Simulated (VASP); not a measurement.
# LiMg2 (P-3m1) in VASP: single point with PBEsol+D3(BJ)

Aim: the single point of LiMg2 with PBEsol+D3(BJ).

All numbers are computed with VASP 6.6.1; they aren't measurements. Logs are shortened: lines on timing, memory, paths and dates and some standing lists are left out, and cuts for length are marked.

### 1 The cell of the first run

The structure is trigonal, space group P-3m1 (No. 164). Conventional cell: a = 3.150 Å, b = 3.150 Å, c = 15.230 Å, α = 90.00°, β = 90.00°, γ = 120.00°. Li (site symmetry 3m) has 3 Mg at 3.09 Å and 9 Li at 3.10 to 3.15 Å within 4.1 Å. Within 4.1 Å of Mg (site symmetry 3m) lie 12 Mg at 3.14 to 3.16 Å. Within 4.1 Å of Mg (site symmetry 3m) lie 3 Li at 3.09 Å and 9 Mg at 3.15 to 3.16 Å.

### 2 Single point, PBEsol+D3(BJ)

Input file INCAR:

```
SYSTEM = LiMg2
PREC = Accurate ; ENCUT = 520
EDIFF = 1E-7 ; ISMEAR = 0
SIGMA = 0.1 ; LREAL = .FALSE.
LASPH = .TRUE. ; NELM = 100
ALGO = Normal ; ISIF = 2
LWAVE = .FALSE. ; LCHARG = .FALSE.
GGA = PS ; IVDW = 12
NBANDS = 16
```

Input file KPOINTS:

```
regular mesh
0
G
  8 8 2
  0 0 0
```

Input file POSCAR:

```
LiMg2
1.0
    3.1499460000      0.0000000000      0.0000000000
   -1.5749730000      2.7279330000      0.0000000000
    0.0000000000      0.0000000000     15.2298970000
Li Mg
2 4
Direct
    0.3333333333      0.6666666667      0.5824830000
    0.6666666667      0.3333333333      0.4175170000
    0.3333333333      0.6666666667      0.9159790000
    0.6666666667      0.3333333333      0.7461220000
    0.3333333333      0.6666666667      0.2538780000
    0.6666666667      0.3333333333      0.0840210000
```

Potentials or basis: VASP PAW PBE potentials, release 64 (Li_sv, Mg).

Started as:

```
$ cat potpaw_PBE.64/Li_sv/POTCAR potpaw_PBE.64/Mg/POTCAR > POTCAR
$ mpirun -np 1 vasp_std > vasp.out
```

OUTCAR:

```text
SYSTEM = LiMg2
   PREC = Accurate
   ENCUT = 520
   EDIFF = 1E-7
   ISMEAR = 0
   LREAL = .FALSE.
   LASPH = .TRUE.
   NELM = 100
   ISIF = 2
   GGA = PS
   IVDW = 12
 IVDW          = 12

 ion  position               nearest neighbor table
   1  0.333  0.667  0.582-   4 3.09   4 3.09   4 3.09
   2  0.667  0.333  0.418-   5 3.09   5 3.09   5 3.09
   3  0.333  0.667  0.916-   6 3.14   6 3.14   6 3.14   4 3.16   4 3.16   4 3.16
   4  0.667  0.333  0.746-   1 3.09   1 3.09   1 3.09   3 3.16   3 3.16   3 3.16
   5  0.333  0.667  0.254-   2 3.09   2 3.09   2 3.09   6 3.16   6 3.16   6 3.16
   6  0.667  0.333  0.084-   3 3.14   3 3.14   3 3.14   5 3.16   5 3.16   5 3.16

  LATTYP: Found a hexagonal cell.
 ALAT       =     3.1499460000
 C/A-ratio  =     4.8349708217

  Lattice vectors:

 A1 = (   3.1499460000,   0.0000000000,   0.0000000000)
 A2 = (  -1.5749730000,   2.7279330000,   0.0000000000)
 A3 = (   0.0000000000,   0.0000000000,  15.2298970000)

Analysis of symmetry for initial positions (statically):
=====================================================================
 Subroutine PRICEL returns:
 Original cell was already a primitive cell.

 Routine SETGRP: Setting up the symmetry group for a
 hexagonal supercell.

 Subroutine GETGRP returns: Found 12 space group operations
 (whereof 12 operations were pure point group operations)
 out of a pool of 24 trial point group operations.

The static configuration has the point symmetry D_3d.

Analysis of symmetry for dynamics (positions and initial velocities):
=====================================================================
 Subroutine PRICEL returns:
 Original cell was already a primitive cell.

 Routine SETGRP: Setting up the symmetry group for a
 hexagonal supercell.

 Subroutine GETGRP returns: Found 12 space group operations
 (whereof 12 operations were pure point group operations)
 out of a pool of 24 trial point group operations.

The dynamic configuration has the point symmetry D_3d.

 Subroutine INISYM returns: Found 12 space group operations
 (whereof 12 operations are pure point group operations),
 and found     1 'primitive' translations

----------------------------------------------------------------------------------------

                                     Primitive cell

  volume of cell :     130.8681

  direct lattice vectors                    reciprocal lattice vectors
     3.149946000  0.000000000  0.000000000     0.317465760  0.183288959  0.000000000
    -1.574973000  2.727933000  0.000000000     0.000000000  0.366577918  0.000000000
[... 96 lines left out ...]
   POTIM  = 0.5000    time-step for ionic-motion
   TEBEG  =    0.0;   TEEND  =   0.0 temperature during run
   PSTRESS=    0.0 pullay stress
   NELECT =      14.0000    total number of electrons
   NUPDOWN=      -1.0000    fix difference up-down
   EMIN   =  10.00;   EMAX   =-10.00  energy-range for DOS
   EFERMI =   0.00;   METHOD = LEGACY
   ISMEAR =     0;   SIGMA  =   0.10  broadening in eV -4-tet -1-fermi 0-gaus
   EFERMI_NEDOS =   21; number of points for ismear=-14 and -15
   IALGO  =     38    algorithm
   IMIX   =      4    mixing-type and parameters
     AMIX     =   0.40;   BMIX     =  1.00
     AMIX_MAG =   1.60;   BMIX_MAG =  1.00
  volume/ion in A,a.u.               =      21.81       147.19
  Fermi-wavevector in a.u.,A,eV,Ry     =   0.777153  1.468605  8.217457  0.603966
  Thomas-Fermi vector in A             =   1.879780
   LORBIT       =      0    0 simple, 1 ext, 2 COOP (PROOUT), +10 PAW based schemes
   GGA     = PS    functional components
   LHFCALC =     F    Hartree Fock is set to
   AEXX    =    0.0000 exact exchange contribution
   IVDW    =    12    specifies the selected vdW correction
   LEPSILON=     F    determine dielectric tensor
   LRPA    =     F    only Hartree local field effects (RPA)
 non-spin polarized calculation
 Gauss-broadening in eV      SIGMA  =   0.10
  energy-cutoff  :      520.00
  volume of cell :      130.87
 maximum number of plane-waves:      3548
 NGX is ok and might be reduce to    24
   NGX = 11   NGY = 11   NGZ = 57

 number of electron      14.0000004 magnetization

 Free energy of the ion-electron system (eV)
  ---------------------------------------------------
  ext. energy  EPLUGINS =         0.00000000
  ---------------------------------------------------
  free energy    TOTEN  =       -10.91753237 eV

  energy without entropy =      -10.90059951  energy(sigma->0) =      -10.90906594

 E-fermi :   1.9384     XC(G=0):  -8.0970

 val. band max:        1.9163386369   @ k =   0.2500   0.1250   0.5000
 cond. band min:       2.0029368735   @ k =   0.3750   0.1250   0.0000
 fundamental gap:      0.0865982366
 Fermi energy:         1.9384420895

 k-point     1 :       0.0000    0.0000    0.0000
  band No.  band energies     occupation
      1     -43.9427      2.00000
      2     -43.9346      2.00000
      3      -4.7825      2.00000
      4      -4.0618      2.00000
      5      -3.0012      2.00000
      6      -1.4724      2.00000
[... 357 lines left out ...]
      3       0.9686      2.00000
      4       1.0490      2.00000
      5       1.5274      2.00000
      6       1.6614      1.99991
[... 8 lines left out ...]
     15       5.2975      0.00000
     16       5.3595      0.00000

------------------------ aborting loop because EDIFF is reached ----------------------------------------

 Edisp (eV)   -1.34821

 E8    (eV) :    -0.8868

  FORCE on cell =-STRESS in cart. coord.  units (eV):
  Direction    XX          YY          ZZ          XY          YZ          ZX
  --------------------------------------------------------------------------------------
  -------------------------------------------------------------------------------------
  Total      -1.21452    -1.21452    -1.97508     0.00000     0.00000     0.00000
  in kB     -14.86900   -14.86900   -24.18031     0.00000     0.00000     0.00000
  external pressure =      -17.97 kB  Pullay stress =        0.00 kB

 VOLUME and BASIS-vectors are now :
 -----------------------------------------------------------------------------
  energy-cutoff  :      520.00
  volume of cell :      130.87
      direct lattice vectors                 reciprocal lattice vectors
     3.149946000  0.000000000  0.000000000     0.317465760  0.183288959  0.000000000
    -1.574973000  2.727933000  0.000000000     0.000000000  0.366577918  0.000000000
     0.000000000  0.000000000 15.229897000     0.000000000  0.000000000  0.065660326

 POSITION                                       TOTAL-FORCE (eV/Angst)
 -----------------------------------------------------------------------------------
     -0.00000      1.81862      8.87116         0.000000     -0.000000      0.001154
      1.57497      0.90931      6.35874        -0.000000     -0.000000     -0.001154
     -0.00000      1.81862     13.95027         0.000000     -0.000000     -0.019859
      1.57497      0.90931     11.36336        -0.000000      0.000000      0.034524
     -0.00000      1.81862      3.86654         0.000000     -0.000000     -0.034524
      1.57497      0.90931      1.27963        -0.000000      0.000000      0.019859
 -----------------------------------------------------------------------------------
    total drift:                                0.000000      0.000000      0.000000

  FREE ENERGIE OF THE ION-ELECTRON SYSTEM (eV)
  ---------------------------------------------------
  free  energy   TOTEN  =       -12.2657390155 eV

  energy  without entropy=      -12.2488061587  energy(sigma->0) =      -12.25727259
```

OSZICAR:

```text
N       E                     dE             d eps       ncg     rms          rms(c)
DAV:   1     0.288524781691E+02    0.28852E+02   -0.51450E+03   640   0.727E+02
DAV:   2    -0.472304548091E+01   -0.33576E+02   -0.32150E+02   816   0.140E+02
DAV:   3    -0.112980973620E+02   -0.65751E+01   -0.64931E+01  1224   0.289E+01
DAV:   4    -0.114286699316E+02   -0.13057E+00   -0.13053E+00   760   0.723E+00
DAV:   5    -0.114325686080E+02   -0.38987E-02   -0.38982E-02  1024   0.104E+00    0.203E+00
DAV:   6    -0.114675592716E+02   -0.34991E-01   -0.10117E+01   912   0.698E+00    0.190E+00
DAV:   7    -0.109340376970E+02    0.53352E+00   -0.15741E+00   880   0.309E+00    0.806E-01
DAV:   8    -0.109221834819E+02    0.11854E-01   -0.80538E-02   864   0.977E-01    0.256E-01
DAV:   9    -0.109193702009E+02    0.28133E-02   -0.36777E-02   784   0.690E-01    0.956E-02
DAV:  10    -0.109176274828E+02    0.17427E-02   -0.43397E-03   792   0.264E-01    0.371E-02
DAV:  11    -0.109175289144E+02    0.98568E-04   -0.46953E-04   928   0.101E-01    0.908E-03
DAV:  12    -0.109175325290E+02   -0.36146E-05   -0.75021E-05   872   0.394E-02    0.295E-03
DAV:  13    -0.109175324346E+02    0.94416E-07   -0.42979E-06   992   0.125E-02    0.113E-03
DAV:  14    -0.109175323709E+02    0.63651E-07   -0.53486E-07   840   0.313E-03
   1 F= -.12265739E+02 E0= -.12257273E+02  d E =-.169329E-01
```

stdout:

```text
POSCAR found type information on POSCAR LiMg
 POSCAR found :  2 types and       6 ions
 scaLAPACK will be used
 -----------------------------------------------------------------------------
|                                                                             |
|                                                                             |
|     You enforced a specific xc type in the INCAR file but a different       |
|     I HOPE YOU KNOW WHAT YOU ARE DOING!                                     |
|                                                                             |
 -----------------------------------------------------------------------------

 LDA part: xc-table for (Slater+PW92), standard interpolation
 POSCAR, INCAR and KPOINTS ok, starting setup
 FFT: planning ... GRIDC
 FFT: planning ... GRID_SOFT
 FFT: planning ... GRID
 WAVECAR not read
 entering main loop
```

It took 52 s on 1 thread of Intel Xeon Platinum 8259CL at 2.50GHz (Skylake/Cascade Lake), shared host; peak memory 0.25 GiB.

What came out:

```
Free energy                : -12.2657 eV
Largest force              : 0.035 eV/Å
Band gap on the k mesh     : zero (bands 7 and 8 overlap by 2.86 eV)
Dispersion energy per atom : -0.225 eV
```

Forces in eV/Å, atoms in the order of the input:
```
Li   0.000  0.000  0.001
Li   0.000  0.000 -0.001
Mg   0.000  0.000 -0.020
Mg   0.000  0.000  0.035
Mg   0.000  0.000 -0.035
Mg   0.000  0.000  0.020
```

Levels at points of the mesh, in eV from the Fermi level:
```tsv
k point	band 4	band 5	band 6	band 7	band 8	band 9	band 10	band 11
(0.00, 0.00, 0.00)	-6.00	-4.94	-3.41	-2.73	-0.92	0.27	3.49	4.32
(0.50, 0.00, 0.00)	-1.78	-1.24	-1.13	-0.50	-0.12	0.90	0.93	1.89
(0.00, 0.00, 0.50)	-6.01	-4.89	-3.66	-1.92	-1.89	1.16	2.23	6.12
(0.50, 0.00, 0.50)	-1.78	-1.28	-1.13	-0.28	-0.26	0.61	1.00	2.32
```

Caveat: the cutoff is under 1.25 times the usual one of these potentials, so pressure, stress and relaxed cells hold a basis-set (Pulay) error; the PAW data sets were made with another functional, which shifts forces and pressure a little.
